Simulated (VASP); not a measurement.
# MoTe₂, relaxation of the cell: which settings are enough?

MoTe₂, P6_3/mmc (no. 194), 6 atoms in the cell. OptB88-vdW; PAW potentials Te, Mo_sv (PBE set). VASP 6.6.1. The cell is changed on purpose: volume scaled by 1.1.

Wanted: cell volume within 0.2 %; lattice lengths within 0.1 %; shortest distances from each atom, periodic images included within 0.005 Å.

What the run is for: cell; Accuracy asked: standard; Relaxation passes: 2.

## Plane-wave cutoff (eV)

| Plane-wave cutoff (eV) | Cell volume (Å³) | Lattice lengths, largest deviation against the largest value | Shortest distances from each atom, periodic images included, largest deviation (Å) | Time (s) |
|---|---|---|---|---|
| 240 | 150.3 | 2.7 % | 0.0318 | 1282 |
| 280 | 156.9 | 0.23 % | 0.0010 | 938 |
| 320 | 156.2 | 0.54 % | 0.0034 | 1133 |
| 370 | 156.1 | 0.56 % | 0.0040 | 1226 |
| 430 | 157 | 0.12 % | 0.0010 | 2187 |
| 510 (reference) | 157.3 | 0 % | 0.0000 | 2485 |
| 640 | ran out of time | ran out of time | ran out of time | 4912 |

Chosen: 510; the next looser run is off by more than half of the tolerance, so convergence isn't shown beyond this value.

The chosen settings are those of the reference run.

Values of the reference run: Lattice lengths: 3.572, 3.572, 14.24 Å.

## The input

INCAR.step1:
```
GGA = BO ; LUSE_VDW = True
AGGAC = 0.0 ; PARAM1 = 0.1833333333
PARAM2 = 0.22 ; ISMEAR = 0
SIGMA = 0.03 ; LWAVE = False
LCHARG = False ; NSW = 80
PREC = Accurate ; LASPH = True
LREAL = False ; ALGO = Normal
EDIFF = 1E-6 ; NELM = 120
GGA_COMPAT = False ; IBRION = 2
ISIF = 3 ; EDIFFG = -0.005
NELMIN = 4 ; ENCUT = 510
EFERMI = MIDGAP ; KPAR = 4
POTIM = 0.5
```

INCAR.step3, as INCAR.step1 but for:
```
- NSW = 80
- IBRION = 2
- ISIF = 3
- EDIFFG = -0.005
- NELMIN = 4
- POTIM = 0.5
+ ISIF = 2
```

KPOINTS:
```
Automatic mesh
0
Gamma
  6 6 2
  0 0 0
```

POSCAR.step1:
```
Te2Mo
1.0
    3.6317679022      0.0000000000      0.0000000000
   -1.8158839511      3.1452032640      0.0000000000
    0.0000000000      0.0000000000     14.4246694213
Te Mo
4 2
Direct
    0.6666666667      0.3333333333      0.3790000000
    0.3333333333      0.6666666667      0.8790000000
    0.6666666667      0.3333333333      0.1210000000
    0.3333333333      0.6666666667      0.6210000000
    0.6666666667      0.3333333333      0.7500000000
    0.3333333333      0.6666666667      0.2500000000
```

Commands (each step's output is kept before the next begins):
```
cat potpaw_PBE.64/Te/POTCAR potpaw_PBE.64/Mo_sv/POTCAR > POTCAR
cp INCAR.step1 INCAR
cp POSCAR.step1 POSCAR
mpirun -np 4 vasp_std > vasp.out
cp CONTCAR POSCAR
mpirun -np 4 vasp_std > vasp.out
cp CONTCAR POSCAR
cp INCAR.step3 INCAR
mpirun -np 4 vasp_std > vasp.out
```

The chosen input took VASP 6.6.1 2485 s on 4 cores (AMD EPYC 7R43 (Zen 3)), a shared host.

## An input that fails: IBRION = 1 with the long step POTIM = 3.0

VASP's message: Orbital orthonormalization failed in the inversion of matrix LAPACK: Routine ZPOTRF failed! kpoint: 1 spin: 1 Possible solutions for this issue are: - Please check whether the atoms are too close to each other. - Decreasing POTIM might help during relaxations or MDs. - Deleting CHGCAR or WAVECAR if incompatible with the structure. - Try calculating without symmetrizing (ISYM = 0 or ISYM = -1). ….

Changes against the starting input:
```
(all steps)
- NSW = 80
- NELM = 120
- IBRION = 2
- POTIM = 0.5
+ NSW = 30
+ NELM = 94
+ IBRION = 1
+ POTIM = 3.0
```
